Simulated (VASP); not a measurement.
**Lattice of CrB2 across functionals and dispersion corrections**

How close do the usual functionals, with and without dispersion, come to the cell of CrB2? The levels: LDA, PBEsol, r2SCAN, r2SCAN + rVV10, optB88-vdW, SCAN, BLYP + D3(BJ) and HSE06. The start is a cell from a database of measured crystal structures.

Main program and level: VASP 6.6.1; LDA, DFT+U (Cr d 4 eV), spin-polarised from a ferromagnetic start (one magnetic atom a cell); plane waves and PAW (Cr_pv, B), in the first sound run; inputs show where later runs differ.

This is a report of a sequence of runs, with most program output left out.

### 1. Starting point

Symmetry: P6/mmm, No. 191, hexagonal system. Conventional cell: a = 2.970 Å, b = 2.970 Å, c = 3.070 Å, α = 90.00°, β = 90.00°, γ = 120.00°. Nearest to Cr lie 12 B at 2.30 Å. B has 3 B at 1.71 Å and 6 Cr at 2.30 Å nearest. Farther neighbours are not listed.

### 2. Magnetic order: ferromagnetic

The properties of a magnet depend on its order, so a few collinear patterns are compared first on the cell as listed, beginning with all moments parallel. LDA, the lowest rung, knows the local density alone. A Hubbard U penalises fractional filling of the localised shell, which semilocal functionals favour.

The input, INCAR:

```
SYSTEM = CrB2
PREC = Accurate
ENCUT = 420
EDIFF = 1E-06
NELM = 100
ISMEAR = -1
SIGMA = 0.05
LREAL = .FALSE.
ALGO = Normal
GGA = CA
NBANDS = 18
ISPIN = 2
MAGMOM = 3 0 0
LDAU = .TRUE.
LDAUTYPE = 2
LDAUL = 2 -1
LDAUU = 4 0
LDAUJ = 0 0
LDAUPRINT = 1
LASPH = .TRUE.
LMAXMIX = 4
LORBIT = 11
LWAVE = .FALSE.
LCHARG = .FALSE.
KPAR = 8
ISIF = 2
```

The input, POSCAR:

```
CrB2
1.0
    2.9700000000      0.0000000000      0.0000000000
   -1.4850000000      2.5720954492      0.0000000000
    0.0000000000      0.0000000000      3.0700000000
Cr B
1 2
Direct
    0.0000000000      0.0000000000      0.0000000000
    0.3333333333      0.6666666667      0.5000000000
    0.6666666667      0.3333333333      0.5000000000
```

The input, KPOINTS:

```
Automatic mesh
0
Gamma
9 9 7
0 0 0
```

The projector-augmented-wave data sets are Cr_pv and B (PBE family, release 64).

Run with:

```console
mpirun -np 8 vasp_std
```

Elapsed: 7.6 s, on 8 MPI ranks of AMD EPYC 7R43, shared host; peak memory 0.86 GiB; 55 s of CPU time.

A U on the itinerant d states of such a compound is hard to justify; it moves the bands at the Fermi level and favours large moments. The PAW data sets were made with PBE, though LDA sets exist; this is a small mismatch.

Numbers from this step:

| Item | Value |
| --- | --- |
| SCF cycles | 17 |
| electrons | 18 |
| bands | 18 |
| irreducible k-points | 48 |
| symmetry operations | 24 |
| free energy (TOTEN) | -22.46 eV |
| energy at zero smearing | -22.46 eV |
| Fermi energy | 9.710 eV |
| pressure | 1.909 GPa |
| moment of the cell, from the last line of the log | 2.38 μB |
| metallic | yes |

Spin moment in the PAW sphere by atom:

```
atom  spin moment in the PAW sphere (μB)
 Cr1                                2.58
  B2                               -0.10
  B3                               -0.10
```

The run ends ferromagnetic with a largest moment of 2.58 μB, and the mesh shows no gap.

### 3. Magnetic order: antiferromagnetic, q = (0, 0, 1/2)

This step: LDA, DFT+U (Cr d 4 eV), spin-polarised from an antiferromagnetic start; plane waves and PAW (Cr_pv, B) (VASP 6.6.1).

System of this step: CrB2. The structure is hexagonal, space group P6/mmm (No. 191). The conventional cell has a = 2.970 Å, b = 2.970 Å, c = 3.070 Å, α = 90.00°, β = 90.00°, γ = 120.00°. Nearest to Cr lie 12 B at 2.30 Å. Nearest to B lie 3 B at 1.71 Å and 6 Cr at 2.30 Å. Farther neighbours are not listed.

Next, a pattern with opposite moments, which needs a doubled cell; q is given in the reciprocal vectors of the primitive cell.

Changes to INCAR since step 2:

```diff
@@ -10,5 +10,5 @@
 GGA = CA
-NBANDS = 18
+NBANDS = 27
 ISPIN = 2
-MAGMOM = 3 0 0
+MAGMOM = 3 -3 0 0 0 0
 LDAU = .TRUE.
```

The input, POSCAR:

```
CrB2
1.0
    2.9700000000      0.0000000000      0.0000000000
   -1.4850000000      2.5720954492      0.0000000000
    0.0000000000      0.0000000000      6.1400000000
Cr B
2 4
Direct
    0.0000000000      0.0000000000      0.0000000000
    0.0000000000      0.0000000000      0.5000000000
    0.3333333333      0.6666666667      0.2500000000
    0.3333333333      0.6666666667      0.7500000000
    0.6666666667      0.3333333333      0.2500000000
    0.6666666667      0.3333333333      0.7500000000
```

The input, KPOINTS:

```
Automatic mesh
0
Gamma
9 9 4
0 0 0
```

Run with:

```console
mpirun -np 8 vasp_std
```

Run time: 14 s. Hardware: 8 MPI ranks; peak memory 1.2 GiB.

At this level the cell is under a pressure of 5.0 GPa, so at these settings it is away from equilibrium.

This step gave:

| Quantity | Value |
| --- | --- |
| electrons | 36 |
| bands | 27 |
| irreducible k-points | 36 |
| free energy (TOTEN) | -45.00 eV |
| energy at zero smearing | -44.99 eV |
| Fermi energy | 9.715 eV |
| pressure | 4.996 GPa |

Spin moment in the PAW sphere by atom:

```
atom  spin moment in the PAW sphere (μB)
 Cr1                                2.76
 Cr2                               -2.76
  B3                                0.00
  B4                                0.00
  B5                                0.00
  B6                                0.00
```

The energy lies -11.5 meV an atom from the first pattern. The run ends antiferromagnetic with a largest moment of 2.76 μB, and the mesh shows no gap.

### 4. Magnetic order: antiferromagnetic, q = (1/2, 1/2, 1/2)

INCAR is that of step 3.

The input, POSCAR:

```
CrB2
1.0
    5.9400000000      0.0000000000      0.0000000000
    1.4850000000      2.5720954492      0.0000000000
    2.9700000000      0.0000000000      3.0700000000
Cr B
2 4
Direct
    0.0000000000      0.0000000000      0.0000000000
    0.5000000000      0.0000000000      0.0000000000
    0.5833333333      0.6666666667      0.5000000000
    0.0833333333      0.6666666667      0.5000000000
    0.9166666667      0.3333333333      0.5000000000
    0.4166666667      0.3333333333      0.5000000000
```

The input, KPOINTS:

```
Automatic mesh
0
Gamma
9 9 9
0 0 0
```

Run with:

```console
mpirun -np 8 vasp_std
```

Elapsed: 71 s, on 8 MPI ranks; peak memory 2 GiB; 9.3 min of CPU time.

At this level the cell is under a pressure of 3.1 GPa, so at these settings it is away from equilibrium.

Numbers from this step:

- SCF cycles: 18
- irreducible k-points: 125
- symmetry operations: 8
- free energy (TOTEN): -44.82 eV
- energy at zero smearing: -44.81 eV
- Fermi energy: 10.16 eV
- pressure: 3.054 GPa

Spin moment in the PAW sphere by atom:

```
atom  spin moment in the PAW sphere (μB)
 Cr1                                2.69
 Cr2                               -2.69
  B3                                0.00
  B4                                0.00
  B5                                0.00
  B6                                0.00
```

Force by atom:

```
atom  x (eV/Å)  y (eV/Å)  z (eV/Å)   size
 Cr1     0.000     0.000     0.000  0.000
 Cr2     0.000     0.000     0.000  0.000
  B3    -0.156     0.090     0.000  0.180
  B4    -0.156     0.090     0.000  0.180
  B5     0.156    -0.090     0.000  0.180
  B6     0.156    -0.090     0.000  0.180
```

The energy lies +17.9 meV an atom from the first pattern. The run ends antiferromagnetic with a largest moment of 2.69 μB, and the mesh shows no gap.

### 5. Magnetic order: antiferromagnetic, q = (1/2, 1/2, 0)

INCAR is that of step 4.

The input, POSCAR:

```
CrB2
1.0
    5.9400000000      0.0000000000      0.0000000000
    1.4850000000      2.5720954492      0.0000000000
    0.0000000000      0.0000000000      3.0700000000
Cr B
2 4
Direct
    0.0000000000      0.0000000000      0.0000000000
    0.5000000000      0.0000000000      0.0000000000
    0.8333333333      0.6666666667      0.5000000000
    0.3333333333      0.6666666667      0.5000000000
    0.1666666667      0.3333333333      0.5000000000
    0.6666666667      0.3333333333      0.5000000000
```

The input, KPOINTS:

```
Automatic mesh
0
Gamma
9 9 7
0 0 0
```

Run with:

```console
mpirun -np 8 vasp_std
```

Run time: 43 s. Hardware: 8 MPI ranks; peak memory 1.8 GiB.

At this level the cell is under a pressure of 2.6 GPa, so at these settings it is away from equilibrium.

This step gave:

| Quantity | Value |
| --- | --- |
| irreducible k-points | 100 |
| free energy (TOTEN) | -44.95 eV |
| energy at zero smearing | -44.94 eV |
| Fermi energy | 10.01 eV |
| pressure | 2.570 GPa |

Force by atom:

```
atom  x (eV/Å)  y (eV/Å)  z (eV/Å)   size
 Cr1     0.000     0.000     0.000  0.000
 Cr2     0.000     0.000     0.000  0.000
  B3     0.291    -0.168     0.000  0.336
  B4     0.291    -0.168     0.000  0.336
  B5    -0.291     0.168     0.000  0.336
  B6    -0.291     0.168     0.000  0.336
```

The energy lies -3.5 meV an atom from the first pattern. The run ends antiferromagnetic with a largest moment of 2.68 μB, and the mesh shows no gap.

### 6. The orders side by side

This step: collinear orders at LDA, DFT+U (Cr d 4 eV); plane waves and PAW (VASP 6.6.1).

This step runs nothing: it gathers the runs above.

Patterns, by row:

```
                                 start  atoms  energy less that of the first (meV/atom)  largest site moment (μB)          end state
                         ferromagnetic      3                                         0                      2.58      ferromagnetic
    antiferromagnetic, q = (0, 0, 1/2)      6                                     -11.5                      2.76  antiferromagnetic
antiferromagnetic, q = (1/2, 1/2, 1/2)      6                                      17.9                      2.69  antiferromagnetic
  antiferromagnetic, q = (1/2, 1/2, 0)      6                                      -3.5                      2.68  antiferromagnetic
```

The session goes on in the lowest magnetic state found: antiferromagnetic, q = (0, 0, 1/2). The next one lies 8.0 meV an atom higher. The search used LDA + U; the runs below name their own level.

### 7. Relaxation with LDA

This step: LDA, spin-polarised from an antiferromagnetic start; plane waves and PAW (Cr_pv, B) (VASP 6.6.1).

The start need not lie at this functional's minimum. ISIF = 3 frees volume, shape and positions, and EDIFFG sets the threshold on forces and stress at which the search stops.

The input, INCAR:

```
SYSTEM = CrB2
PREC = Accurate
ENCUT = 520
EDIFF = 1E-06
NELM = 100
ISMEAR = -1
SIGMA = 0.05
LREAL = .FALSE.
ALGO = Normal
GGA = CA
NBANDS = 27
ISPIN = 2
MAGMOM = 2.76 -2.76 0 0 0 0
LASPH = .TRUE.
LMAXMIX = 4
LORBIT = 11
LWAVE = .FALSE.
LCHARG = .FALSE.
KPAR = 8
IBRION = 2
NSW = 60
ISIF = 3
EDIFFG = -0.01
```

The input, POSCAR:

```
CrB2
1.0
    2.9700000000      0.0000000000      0.0000000000
   -1.4850000000      2.5720954492      0.0000000000
    0.0000000000      0.0000000000      6.1400000000
Cr B
2 4
Direct
    0.0000000000      0.0000000000      0.0000000000
    0.0000000000      0.0000000000      0.5000000000
    0.3333333333      0.6666666667      0.2500000000
    0.3333333333      0.6666666667      0.7500000000
    0.6666666667      0.3333333333      0.2500000000
    0.6666666667      0.3333333333      0.7500000000
```

The input, KPOINTS:

```
Automatic mesh
0
Gamma
10 10 5
0 0 0
```

Run with:

```console
mpirun -np 8 vasp_std
```

It took 2 min on 8 MPI ranks; peak memory 1.6 GiB; 16 min of CPU time.

The moments of the start collapse, so the state is non-magnetic. After so large a change of volume the plane waves of the start cell no longer fit, so the final stress carries a basis-set error. The run keeps the 24 symmetry operations of its start, so it cannot find a distortion of lower symmetry.

Step by step:

```
step  energy less that of the first step (eV)  largest force (eV/Å)  pressure (GPa)  volume (Å³)
   1                                   0.0000                0.0000          -20.09        46.90
   2                                  -0.0718                0.0000           24.81        40.55
   3                                  -0.2582                0.0000            1.15        43.29
   4                                  -0.3018                0.0000            0.38        43.20
   5                                  -0.3225                0.0000           -0.28        43.03
   6                                  -0.3239                0.0000           -0.09        43.07
   7                                  -0.3240                0.0000           -0.13        43.07
```

```
     cell as run  before  after  change
           a (Å)   2.970  2.954  -0.5 %
           b (Å)   2.970  2.954  -0.5 %
           c (Å)   6.140  5.699  -7.2 %
volume (Å³/atom)    7.82   7.18  -8.2 %
```

Final coordinates:

```
Cr B
1.0
     2.95380    0.00000    0.00000
    -1.47690    2.55807    0.00000
     0.00000    0.00000    5.69944
Cr B
2 4
Cartesian
  0.0000 0.0000 0.0000
  0.0000 0.0000 2.8497
  0.0000 1.7054 1.4249
  0.0000 1.7054 4.2746
  1.4769 0.8527 1.4249
  1.4769 0.8527 4.2746
```

Numbers from this step:

* irreducible k-points: 42
* symmetry operations: 24
* free energy (TOTEN): -52.9777 eV
* energy at zero smearing: -52.9580 eV
* Fermi energy: 11.48 eV
* pressure: -0.1339 GPa
* SCF cycles over all ionic steps: 73

Spin moment in the PAW sphere by atom:

```
atom  spin moment in the PAW sphere (μB)
 Cr1                              0.0030
 Cr2                             -0.0030
  B3                              0.0000
  B4                              0.0000
  B5                              0.0000
  B6                              0.0000
```

It ends with forces that vanish by symmetry and a pressure of -0.13 GPa. The volume lies -8.2 % from that of the database's start, which holds the thermal and zero-point expansion of its experiment. LDA is known to overbind. The conventional cell has a = 2.954 and c = 2.850 Å. The moments are lost on the way, which shrinks a magnet's cell; a magnetic solution may have been missed.

### 8. Relaxation with PBEsol

This step: PBEsol, spin-polarised from an antiferromagnetic start; plane waves and PAW (Cr_pv, B) (VASP 6.6.1).

PBEsol restores the gradient expansion of exchange and is tuned for the cells of solids.

Changes to INCAR since step 7:

```diff
@@ -9,3 +9,3 @@
 ALGO = Normal
-GGA = CA
+GGA = PS
 NBANDS = 27
```

POSCAR is that of step 7.

KPOINTS is that of step 7.

Run with:

```console
mpirun -np 8 vasp_std
```

It took 2.3 min on 8 MPI ranks; peak memory 1.8 GiB; 18 min of CPU time.

The magnetic order is the lowest of the few collinear ones that converged above; longer or canted patterns were not tried. The cell is doubled for it, so bands and modes from the zone boundary of the chemical cell fold onto Γ and the labels are those of the larger cell. The PAW data sets were made with PBE, which is usual practice but a small mismatch for other functionals.

Step by step:

```
step  energy less that of the first step (eV)  largest force (eV/Å)  pressure (GPa)  volume (Å³)
   1                                   0.0000                0.0000          -10.26        46.90
   2                                  -0.1599                0.0000            7.02        43.56
   3                                  -0.1635                0.0000            4.48        43.97
   4                                  -0.2077                0.0000            0.18        44.40
   5                                  -0.2078                0.0000            0.31        44.38
   6                                  -0.2078                0.0000            0.43        44.38
   7                                  -0.2078                0.0000           -0.21        44.48
   8                                  -0.2078                0.0000            0.14        44.43
```

```
     cell as run  before  after  change
           a (Å)   2.970  2.986  +0.5 %
           b (Å)   2.970  2.986  +0.5 %
           c (Å)   6.140  5.755  -6.3 %
volume (Å³/atom)    7.82   7.40  -5.3 %
```

Final coordinates:

```cif
data_structure
_symmetry_space_group_name_H-M 'P 1'
_symmetry_Int_Tables_number 1
_cell_length_a 2.9855
_cell_length_b 2.9855
_cell_length_c 5.7554
_cell_angle_alpha 90.000
_cell_angle_beta 90.000
_cell_angle_gamma 120.000
_cell_volume 44.43
loop_
_atom_site_label
_atom_site_type_symbol
_atom_site_fract_x
_atom_site_fract_y
_atom_site_fract_z
_atom_site_occupancy
Cr1 Cr 0.00000 0.00000 0.00000 1
Cr2 Cr 0.00000 0.00000 0.50000 1
B3 B 0.33333 0.66667 0.25000 1
B4 B 0.33333 0.66667 0.75000 1
B5 B 0.66667 0.33333 0.25000 1
B6 B 0.66667 0.33333 0.75000 1
```

Numbers from this step:

| Quantity | Value |
| --- | --- |
| free energy (TOTEN) | -50.9605 eV |
| energy at zero smearing | -50.9400 eV |
| Fermi energy | 11.10 eV |
| pressure | 0.1363 GPa |
| SCF cycles over all ionic steps | 74 |

Spin moment in the PAW sphere by atom:

```
atom  spin moment in the PAW sphere (μB)
 Cr1                                1.11
 Cr2                               -1.11
  B3                                0.00
  B4                                0.00
  B5                                0.00
  B6                                0.00
```

It ends at 7.405 Å³/atom, -5.3 % from the start, with 0.14 GPa left. The conventional cell has a = 2.986 and c = 2.878 Å. The largest moment is 1.11 μB.

### 9. Relaxation with r2SCAN

This step: r2SCAN, spin-polarised from an antiferromagnetic start; plane waves and PAW (Cr_pv, B) (VASP 6.6.1).

r2SCAN adds the kinetic-energy density, costs more than a GGA and is run with LASPH.

Changes to INCAR since step 8:

```diff
@@ -9,3 +9,4 @@
 ALGO = Normal
-GGA = PS
+METAGGA = R2SCAN
+LASPH = .TRUE.
 NBANDS = 27
@@ -13,3 +14,2 @@
 MAGMOM = 2.76 -2.76 0 0 0 0
-LASPH = .TRUE.
 LMAXMIX = 4
```

POSCAR is that of step 8.

KPOINTS is that of step 8.

Run with:

```console
mpirun -np 8 vasp_std
```

The job ended after 7.3 min (8 MPI ranks; peak memory 1.9 GiB; 58 min of CPU time).

SCAN-type functionals tend to overstate the moments of itinerant magnets.

Relaxation path:

```
step  energy less that of the first step (eV)  largest force (eV/Å)  pressure (GPa)  volume (Å³)
   1                                   0.0000                0.0000            4.27        46.90
   2                                  -0.0328                0.0000           -4.75        48.31
   3                                  -0.0415                0.0000           -2.02        47.86
   4                                  -0.0481                0.0000           -0.22        47.35
   5                                  -0.0481                0.0000            0.03        47.29
```

```
     cell as run  before  after  change
           a (Å)   2.970  3.011  +1.4 %
           b (Å)   2.970  3.011  +1.4 %
           c (Å)   6.140  6.025  -1.9 %
volume (Å³/atom)    7.82   7.88  +0.8 %
```

Final coordinates:

```cif
data_structure
_symmetry_space_group_name_H-M 'P 1'
_symmetry_Int_Tables_number 1
_cell_length_a 3.0105
_cell_length_b 3.0105
_cell_length_c 6.0250
_cell_angle_alpha 90.000
_cell_angle_beta 90.000
_cell_angle_gamma 120.000
_cell_volume 47.29
loop_
_atom_site_label
_atom_site_type_symbol
_atom_site_fract_x
_atom_site_fract_y
_atom_site_fract_z
_atom_site_occupancy
Cr1 Cr 0.00000 0.00000 0.00000 1
Cr2 Cr 0.00000 0.00000 0.50000 1
B3 B 0.33333 0.66667 0.25000 1
B4 B 0.33333 0.66667 0.75000 1
B5 B 0.66667 0.33333 0.25000 1
B6 B 0.66667 0.33333 0.75000 1
```

It ends at 7.882 Å³/atom, +0.8 % from the start, with 0.03 GPa left. The conventional cell has a = 3.011 and c = 3.013 Å. The largest moment is 2.33 μB.

### 10. Relaxation with r2SCAN + rVV10

This step: r2SCAN with rVV10, spin-polarised from an antiferromagnetic start; plane waves and PAW (Cr_pv, B) (VASP 6.6.1).

LUSE_VDW switches on a nonlocal correlation term for dispersion.

Changes to INCAR since step 9:

```diff
@@ -10,2 +10,6 @@
 METAGGA = R2SCAN
+LUSE_VDW = .TRUE.
+IVDW_NL = 2
+BPARAM = 11.95
+CPARAM = 0.0093
 LASPH = .TRUE.
```

POSCAR is that of step 9.

KPOINTS is that of step 9.

Run with:

```console
mpirun -np 8 vasp_std
```

Run time: 7.7 min. Hardware: 8 MPI ranks; peak memory 2.9 GiB; 61 min of CPU time.

Relaxation path:

```
step  energy less that of the first step (eV)  largest force (eV/Å)  pressure (GPa)  volume (Å³)
   1                                   0.0000                0.0000            3.20        46.90
   2                                  -0.0376                0.0000           -4.25        47.95
   3                                  -0.0420                0.0000           -2.44        47.69
   4                                  -0.0497                0.0000            0.00        47.04
```

```
     cell as run  before  after  change
           a (Å)   2.970  3.008  +1.3 %
           b (Å)   2.970  3.008  +1.3 %
           c (Å)   6.140  6.004  -2.2 %
volume (Å³/atom)    7.82   7.84  +0.3 %
```

Final coordinates:

```cif
data_structure
_symmetry_space_group_name_H-M 'P 1'
_symmetry_Int_Tables_number 1
_cell_length_a 3.0078
_cell_length_b 3.0078
_cell_length_c 6.0039
_cell_angle_alpha 90.000
_cell_angle_beta 90.000
_cell_angle_gamma 120.000
_cell_volume 47.04
loop_
_atom_site_label
_atom_site_type_symbol
_atom_site_fract_x
_atom_site_fract_y
_atom_site_fract_z
_atom_site_occupancy
Cr1 Cr 0.00000 0.00000 0.00000 1
Cr2 Cr 0.00000 0.00000 0.50000 1
B3 B 0.33333 0.66667 0.25000 1
B4 B 0.33333 0.66667 0.75000 1
B5 B 0.66667 0.33333 0.25000 1
B6 B 0.66667 0.33333 0.75000 1
```

It ends at 7.840 Å³/atom, +0.3 % from the start, with 0.00 GPa left. The conventional cell has a = 3.008 and c = 3.002 Å. The largest moment is 2.30 μB. Against plain r2SCAN, the dispersion term moves a by -0.1 % and c by -0.4 %.

(Part 1 of 2 ends here.)

[Lines on the potential files, build, host, timing and source positions are cut from VASP's logs without a mark.]

[Logs are printed without paths, hosts, clocks, repeated set-up lines and the standing remarks that a program may print on its own settings, such as how far it seeks lower states.]

[Hosts, paths, dates, database ids (printed as entryN), source tags and the programs' standing remarks are cut or masked in the printed files.]

[A measured line is paired with the nearest computed mode of its activity, which favours agreement.]

[In band tables of VASP the shares of atoms and orbitals are scaled to a sum of 1 inside the atoms' spheres.]
